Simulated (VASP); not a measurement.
**BaTiO3 in VASP: how settings move the PBE single point**

The PBE single point of BaTiO3 built on the cubic perovskite prototype, under -2.0 % equal strain in all directions is repeated with altered inputs. Which of them can be trusted?

The runs shown are made with VASP 6.6.1. PAW datasets, plane waves. Computed at 0 K without zero-point motion; spin polarisation is off.

**Experimental background.**

Bulk $\mathrm{BaTiO_3}$ is a cubic perovskite ($Pm\bar{3}m$) above its Curie point and tetragonal just below it. In single crystals made by solid-state growth, the permittivity at 500 kHz peaks near $136\,^{\circ}\mathrm{C}$ on cooling, while the longitudinal acoustic mode seen by Brillouin scattering jumps near $132\,^{\circ}\mathrm{C}$ [3]. The dielectric constant of a sintered ceramic also places the transition at $132\,^{\circ}\mathrm{C}$ [4]. Calorimetry on a commercial reagent gives 398 K [2], but its 25 K steps fix the transition less closely. Above the transition, the Brillouin shifts for phonons along $\langle 100\rangle$, in backscattering at 532 nm, are about 53 GHz (longitudinal) and 41 GHz (transverse) [3]. A static calculation on the ideal cubic cell finds unstable polar modes, which anharmonic motion stabilises in the hot crystal.

At room temperature the bulk is tetragonal, but fine powders can look cubic. Diffuse reflectance of nanocrystalline powders described as cubic, read from the first derivative of the spectrum, gives optical gaps of 3.20 eV for a sol-gel product calcined at $700\,^{\circ}\mathrm{C}$, with minor $\mathrm{Ba_2TiO_4}$, and 3.28 eV for a commercial nanocrystalline reference [1]. Kubelka-Munk analysis of the same samples gives gaps 0.1 to 0.2 eV lower [1], so the choice of reading matters about as much as the difference between the powders. Local off-centring of titanium, which can persist in powders that look cubic on average, tends to widen the gap relative to the ideal cubic cell.

Sources

[1] "Influence of Rapid Heat Treatment on the Photocatalytic Activity and Stability of Barium Titanates Against a Broad Range of Pollutants" (2024, doi:10.3390/molecules29225350)
[2] "Heat Capacity and Thermodynamic Functions of Titanium-Manganites of Lanthanum, Lithium and Sodium of LaLi2TiMnO6 and LaNa2TiMnO6" (2023, doi:10.3390/molecules28135194)
[3] "Precursor Phenomena of Barium Titanate Single Crystals Grown Using a Solid-State Single Crystal Growth Method Studied with Inelastic Brillouin Light Scattering and Birefringence Measurements" (2018, doi:10.3390/molecules23123171)
[4] "BaTiO3 Functional Perovskite as Photocathode in Microbial Fuel Cells for Energy Production and Wastewater Treatment" (2023, doi:10.3390/molecules28041894)

This is context; the session makes no direct comparison.

### Step 1. The system as given

The cell comes from an earlier relaxation with r2SCAN in another program.

The symmetry is Pm-3m (No. 221, cubic); a = 3.914 Å in the conventional setting, 11.99 Å³ an atom. Near Ba stand 12 O at 2.77 Å; near Ti stand 6 O at 1.96 Å; near O stand 2 Ti at 1.96 Å and 4 Ba at 2.77 Å.

As a file:

```
CELL_PARAMETERS angstrom
3.91421 0.00000 0.00000
0.00000 3.91421 0.00000
0.00000 0.00000 3.91421
ATOMIC_POSITIONS crystal
Ba 0.00000 0.00000 0.00000
Ti 0.50000 0.50000 0.50000
O 0.50000 0.50000 0.00000
O 0.50000 0.00000 0.50000
O 0.00000 0.50000 0.50000
```

### Step 2. The reference run

Input file INCAR:

```
ENCUT = 520.000000
SIGMA = 0.020000
EDIFF = 1.00e-07
GGA = PE
PREC = Accurate
IBRION = -1
ISIF = 2
ISMEAR = -1
NBANDS = 28
NELM = 120
NSW = 0
LASPH = .TRUE.
LCHARG = .FALSE.
LWAVE = .FALSE.
LREAL = .FALSE.
```

Input file KPOINTS:

```
KPOINTS created by Atomic Simulation Environment
0
Gamma
6 6 6
0 0 0
```

Input file POSCAR:

```
Ba Ti O
 1.0000000000000000
     3.9142145899999998    0.0000000000000000    0.0000000000000000
     0.0000000000000000    3.9142145899999998    0.0000000000000000
     0.0000000000000000    0.0000000000000000    3.9142145899999998
 Ba  Ti  O
   1   1   3
Cartesian
  0.0000000000000000  0.0000000000000000  0.0000000000000000
  1.9571072950000004  1.9571072950000004  1.9571072950000004
  1.9571072950000004  1.9571072950000004  0.0000000000000000
  1.9571072950000004  0.0000000000000000  1.9571072950000004
  0.0000000000000000  1.9571072950000004  1.9571072950000004
```

A file KPOINTS_OPT adds named points for the levels; it doesn't enter the self-consistent loop.

Potentials: the recommended PBE PAW datasets, 40 valence electrons.

On the command line:

```sh
$ mpirun -np 1 vasp_std
```

The closing lines of the self-consistent loop in OSZICAR:

```text
DAV:  14    -0.396913640045E+02   -0.64029E-05   -0.18908E-05  1308   0.465E-02    0.256E-02
DAV:  15    -0.396913576605E+02    0.63439E-05   -0.12130E-05  1268   0.390E-02    0.449E-03
DAV:  16    -0.396913577016E+02   -0.41058E-07   -0.55879E-07  1484   0.464E-03
   1 F= -.39691358E+02 E0= -.39691358E+02  d E =-.548891E-13
```

Run time: 38 s. Hardware: 1 MPI rank of Intel Xeon Platinum 8488C, shared host; peak memory 0.21 GiB.

It gives: energy (σ→0) -39.6914 eV, pressure 17.78 GPa, gap on the mesh 1.87 eV.

### Step 3. Altered input 1

Edit INCAR of step 2 so:

```diff
@@ -15 +15,2 @@
 LREAL = .FALSE.
+ADDGRID = .TRUE.
```

KPOINTS is that of step 2.

POSCAR is that of step 2.

On the command line:

```sh
$ mpirun -np 1 vasp_std
```

Printed to the terminal (iteration lines stand in OSZICAR):

```text
POSCAR found type information on POSCAR BaTiO
 POSCAR found :  3 types and       5 ions
 LDA part: xc-table for (Slater+PW92), standard interpolation
 POSCAR, INCAR and KPOINTS ok, starting setup
 FFT: planning ... GRIDC
 FFT: planning ... GRID_SOFT
 FFT: planning ... GRID
 WAVECAR not read
 entering main loop
```

OSZICAR:

```text
N       E                     dE             d eps       ncg     rms          rms(c)
DAV:   1     0.435504313637E+03    0.43550E+03   -0.20985E+04  1120   0.157E+03
DAV:   2    -0.420566019469E+01   -0.43971E+03   -0.41767E+03  1280   0.429E+02
DAV:   3    -0.482374982897E+02   -0.44032E+02   -0.43640E+02  1548   0.136E+02
DAV:   4    -0.503766581415E+02   -0.21392E+01   -0.21356E+01  1668   0.254E+01
DAV:   5    -0.504288184516E+02   -0.52160E-01   -0.52151E-01  1488   0.321E+00    0.246E+01
DAV:   6    -0.397251400753E+02    0.10704E+02   -0.53495E+01  1508   0.691E+01    0.977E+00
DAV:   7    -0.397754544547E+02   -0.50314E-01   -0.80512E+00  1440   0.210E+01    0.721E+00
DAV:   8    -0.396723710609E+02    0.10308E+00   -0.68455E-01  1380   0.784E+00    0.295E+00
DAV:   9    -0.397041381567E+02   -0.31767E-01   -0.19201E-01  1408   0.294E+00    0.107E+00
DAV:  10    -0.396919766493E+02    0.12162E-01   -0.74976E-02  1356   0.259E+00    0.283E-01
DAV:  11    -0.396914484826E+02    0.52817E-03   -0.38482E-03  1664   0.502E-01    0.508E-02
DAV:  12    -0.396913757217E+02    0.72761E-04   -0.66659E-04  1268   0.285E-01    0.569E-02
DAV:  13    -0.396913623483E+02    0.13373E-04   -0.12306E-04  1504   0.784E-02    0.125E-02
DAV:  14    -0.396913687512E+02   -0.64029E-05   -0.18908E-05  1308   0.465E-02    0.256E-02
DAV:  15    -0.396913624073E+02    0.63439E-05   -0.12130E-05  1268   0.390E-02    0.449E-03
DAV:  16    -0.396913624483E+02   -0.40954E-07   -0.55878E-07  1484   0.464E-03
   1 F= -.39691362E+02 E0= -.39691362E+02  d E =-.548891E-13
```

OUTCAR, selected sections:

```text
k-points           NKPTS =     20   k-points in BZ     NKDIM =     20   number of bands    NBANDS=     28

   NELECT =      40.0000    total number of electrons

   dimension x,y,z NGX =    30 NGY =   30 NGZ =   30
   dimension x,y,z NGXF=    60 NGYF=   60 NGZF=   60

  energy-cutoff  :      520.00
  volume of cell :       59.97
      direct lattice vectors                 reciprocal lattice vectors
     3.914214590  0.000000000  0.000000000     0.255479095  0.000000000  0.000000000
     0.000000000  3.914214590  0.000000000     0.000000000  0.255479095  0.000000000
     0.000000000  0.000000000  3.914214590     0.000000000  0.000000000  0.255479095

 k-points in reciprocal lattice and weights: KPOINTS created by Atomic Simulation Env
   0.00000000  0.00000000  0.00000000       0.005
   0.16666667  0.00000000  0.00000000       0.028
   0.33333333  0.00000000  0.00000000       0.028
   0.50000000  0.00000000  0.00000000       0.014
   0.16666667  0.16666667  0.00000000       0.056
   0.33333333  0.16666667  0.00000000       0.111
   0.50000000  0.16666667  0.00000000       0.056
   0.33333333  0.33333333  0.00000000       0.056
[... 12 more k-points ...]

 E-fermi :   4.9054

 k-point     1 :       0.0000    0.0000    0.0000
  band No.  band energies     occupation
      1     -51.9845      2.00000
      2     -28.2358      2.00000
      3     -28.2358      2.00000
      4     -28.2358      2.00000
      5     -20.3104      2.00000
      6     -12.6695      2.00000
      7     -12.0233      2.00000
      8     -12.0233      2.00000
      9      -5.5026      2.00000
     10      -5.5026      2.00000
     11      -5.5026      2.00000
     12       2.1186      2.00000
     13       2.1186      2.00000
     14       2.1186      2.00000
     15       3.1651      2.00000
     16       3.1651      2.00000
     17       3.1651      2.00000
     18       4.2922      2.00000
     19       4.2922      2.00000
     20       4.2922      2.00000
     21       6.2417      0.00000
     22       6.2417      0.00000
     23       6.2417      0.00000
     24       8.7369      0.00000
     25       8.7369      0.00000
     26       9.4961      0.00000
     27       9.4961      0.00000
     28      12.5211      0.00000

[... the tables of k-points 2 to 20 left out ...]

  Total        6.6560239      6.6560239      6.6560239      0.0000000     -0.0000000      0.0000000
  in kB      177.8244858    177.8244858    177.8244858      0.0000000     -0.0000000      0.0000000
  external PRESSURE =     177.8244858 kB  Pullay stress =       0.0000000 kB

 POSITION                                       TOTAL-FORCE (eV/Angst)
 -----------------------------------------------------------------------------------
      0.00000      0.00000      0.00000         0.000000      0.000000      0.000000
      1.95711      1.95711      1.95711         0.000000      0.000000      0.000000
      1.95711      1.95711      0.00000         0.000000      0.000000      0.000000
      1.95711      0.00000      1.95711         0.000000      0.000000      0.000000
      0.00000      1.95711      1.95711         0.000000      0.000000      0.000000
 -----------------------------------------------------------------------------------
    total drift:                                0.000000      0.000000     -0.000000

  FREE ENERGIE OF THE ION-ELECTRON SYSTEM (eV)
  ---------------------------------------------------
  free  energy   TOTEN  =       -39.6913624483 eV

  energy  without entropy=      -39.6913624483  energy(sigma->0) =      -39.69136245
```

It took 43 s on 1 MPI rank of Intel Xeon Platinum 8488C, shared host; peak memory 0.28 GiB.

Changed: ADDGRID = .TRUE.. The run ends normally. Against the reference the energy moves by less than 0.1 meV/atom.

### Step 4. Altered input 2

Edit INCAR of step 2 so:

```diff
@@ -3,3 +3,2 @@
 EDIFF = 1.00e-07
-GGA = PE
 PREC = Accurate
@@ -15 +14,2 @@
 LREAL = .FALSE.
+GGA = AM
```

KPOINTS is that of step 2.

POSCAR is that of step 2.

On the command line:

```sh
$ mpirun -np 1 vasp_std
```

Standard output, without the iteration lines:

```text
POSCAR found type information on POSCAR BaTiO
 POSCAR found :  3 types and       5 ions
 -----------------------------------------------------------------------------
|                                                                             |
|                                                                             |
|     You enforced a specific xc type in the INCAR file but a different       |
|     I HOPE YOU KNOW WHAT YOU ARE DOING!                                     |
|                                                                             |
 -----------------------------------------------------------------------------

 LDA part: xc-table for (Slater+PW92), standard interpolation
 POSCAR, INCAR and KPOINTS ok, starting setup
 FFT: planning ... GRIDC
 FFT: planning ... GRID_SOFT
 FFT: planning ... GRID
 WAVECAR not read
 entering main loop
```

OSZICAR:

```text
N       E                     dE             d eps       ncg     rms          rms(c)
DAV:   1     0.431774314992E+03    0.43177E+03   -0.20918E+04  1120   0.157E+03
DAV:   2    -0.487069952734E+01   -0.43665E+03   -0.41481E+03  1280   0.427E+02
DAV:   3    -0.484232087044E+02   -0.43553E+02   -0.43150E+02  1556   0.135E+02
DAV:   4    -0.505451733215E+02   -0.21220E+01   -0.21183E+01  1668   0.252E+01
DAV:   5    -0.505937111244E+02   -0.48538E-01   -0.48530E-01  1484   0.315E+00    0.243E+01
DAV:   6    -0.407355984800E+02    0.98581E+01   -0.48949E+01  1516   0.673E+01    0.977E+00
DAV:   7    -0.407326275178E+02    0.29710E-02   -0.74571E+00  1448   0.200E+01    0.720E+00
DAV:   8    -0.406447161505E+02    0.87911E-01   -0.92920E-01  1360   0.924E+00    0.231E+00
DAV:   9    -0.406540042330E+02   -0.92881E-02   -0.17099E-01  1376   0.295E+00    0.971E-01
DAV:  10    -0.406451323191E+02    0.88719E-02   -0.78765E-02  1440   0.217E+00    0.541E-01
DAV:  11    -0.406425793300E+02    0.25530E-02   -0.21172E-02  1672   0.118E+00    0.175E-01
DAV:  12    -0.406420495995E+02    0.52973E-03   -0.20185E-03  1368   0.439E-01    0.560E-02
DAV:  13    -0.406420868272E+02   -0.37228E-04   -0.39052E-04  1384   0.122E-01    0.609E-02
DAV:  14    -0.406420562364E+02    0.30591E-04   -0.11157E-04  1404   0.985E-02    0.218E-02
DAV:  15    -0.406420541001E+02    0.21363E-05   -0.16695E-05  1352   0.295E-02    0.372E-03
DAV:  16    -0.406420544598E+02   -0.35975E-06   -0.65933E-06  1384   0.217E-02    0.107E-02
DAV:  17    -0.406420540027E+02    0.45708E-06   -0.93771E-07  1280   0.102E-02    0.237E-03
DAV:  18    -0.406420539728E+02    0.29984E-07   -0.15769E-07   864   0.246E-03
   1 F= -.40642054E+02 E0= -.40642054E+02  d E =-.833270E-14
```

OUTCAR, selected sections:

```text
k-points           NKPTS =     20   k-points in BZ     NKDIM =     20   number of bands    NBANDS=     28

   NELECT =      40.0000    total number of electrons

   dimension x,y,z NGX =    30 NGY =   30 NGZ =   30
   dimension x,y,z NGXF=    60 NGYF=   60 NGZF=   60

  energy-cutoff  :      520.00
  volume of cell :       59.97
      direct lattice vectors                 reciprocal lattice vectors
     3.914214590  0.000000000  0.000000000     0.255479095  0.000000000  0.000000000
     0.000000000  3.914214590  0.000000000     0.000000000  0.255479095  0.000000000
     0.000000000  0.000000000  3.914214590     0.000000000  0.000000000  0.255479095

 k-points in reciprocal lattice and weights: KPOINTS created by Atomic Simulation Env
   0.00000000  0.00000000  0.00000000       0.005
   0.16666667  0.00000000  0.00000000       0.028
   0.33333333  0.00000000  0.00000000       0.028
   0.50000000  0.00000000  0.00000000       0.014
   0.16666667  0.16666667  0.00000000       0.056
   0.33333333  0.16666667  0.00000000       0.111
   0.50000000  0.16666667  0.00000000       0.056
   0.33333333  0.33333333  0.00000000       0.056
[... 12 more k-points ...]

 E-fermi :   4.8521

 k-point     1 :       0.0000    0.0000    0.0000
  band No.  band energies     occupation
      1     -51.7093      2.00000
      2     -28.1468      2.00000
      3     -28.1468      2.00000
      4     -28.1468      2.00000
      5     -20.3880      2.00000
      6     -12.6292      2.00000
      7     -11.9652      2.00000
      8     -11.9652      2.00000
      9      -5.5719      2.00000
     10      -5.5719      2.00000
     11      -5.5719      2.00000
     12       2.0127      2.00000
     13       2.0127      2.00000
     14       2.0127      2.00000
     15       3.0585      2.00000
     16       3.0585      2.00000
     17       3.0585      2.00000
     18       4.2017      2.00000
     19       4.2017      2.00000
     20       4.2017      2.00000
     21       6.0958      0.00000
     22       6.0958      0.00000
     23       6.0958      0.00000
     24       8.6653      0.00000
     25       8.6653      0.00000
     26       9.3371      0.00000
     27       9.3371      0.00000
     28      12.3189      0.00000

[... the tables of k-points 2 to 20 left out ...]

  Total        4.2188717      4.2188717      4.2188717     -0.0000000     -0.0000000      0.0000000
  in kB      112.7127390    112.7127390    112.7127390     -0.0000000     -0.0000000      0.0000000
  external PRESSURE =     112.7127390 kB  Pullay stress =       0.0000000 kB

 POSITION                                       TOTAL-FORCE (eV/Angst)
 -----------------------------------------------------------------------------------
      0.00000      0.00000      0.00000         0.000000      0.000000      0.000000
      1.95711      1.95711      1.95711         0.000000      0.000000      0.000000
      1.95711      1.95711      0.00000         0.000000      0.000000      0.000000
      1.95711      0.00000      1.95711         0.000000      0.000000      0.000000
      0.00000      1.95711      1.95711         0.000000      0.000000      0.000000
 -----------------------------------------------------------------------------------
    total drift:                                0.000000      0.000000     -0.000000

  FREE ENERGIE OF THE ION-ELECTRON SYSTEM (eV)
  ---------------------------------------------------
  free  energy   TOTEN  =       -40.6420539728 eV

  energy  without entropy=      -40.6420539728  energy(sigma->0) =      -40.64205397
```

Run time: 43 s. Hardware: 1 MPI rank of Intel Xeon Platinum 8488C, shared host; peak memory 0.19 GiB.

Changed: GGA = AM. The run ends normally. Its total energy is on another scale than the reference's; the pressure goes from 17.8 to 11.3 GPa, the gap on the mesh goes from 1.87 to 1.82 eV. The functional is now AM05, on datasets made with PBE.

(Part 1 of 2 ends here.)
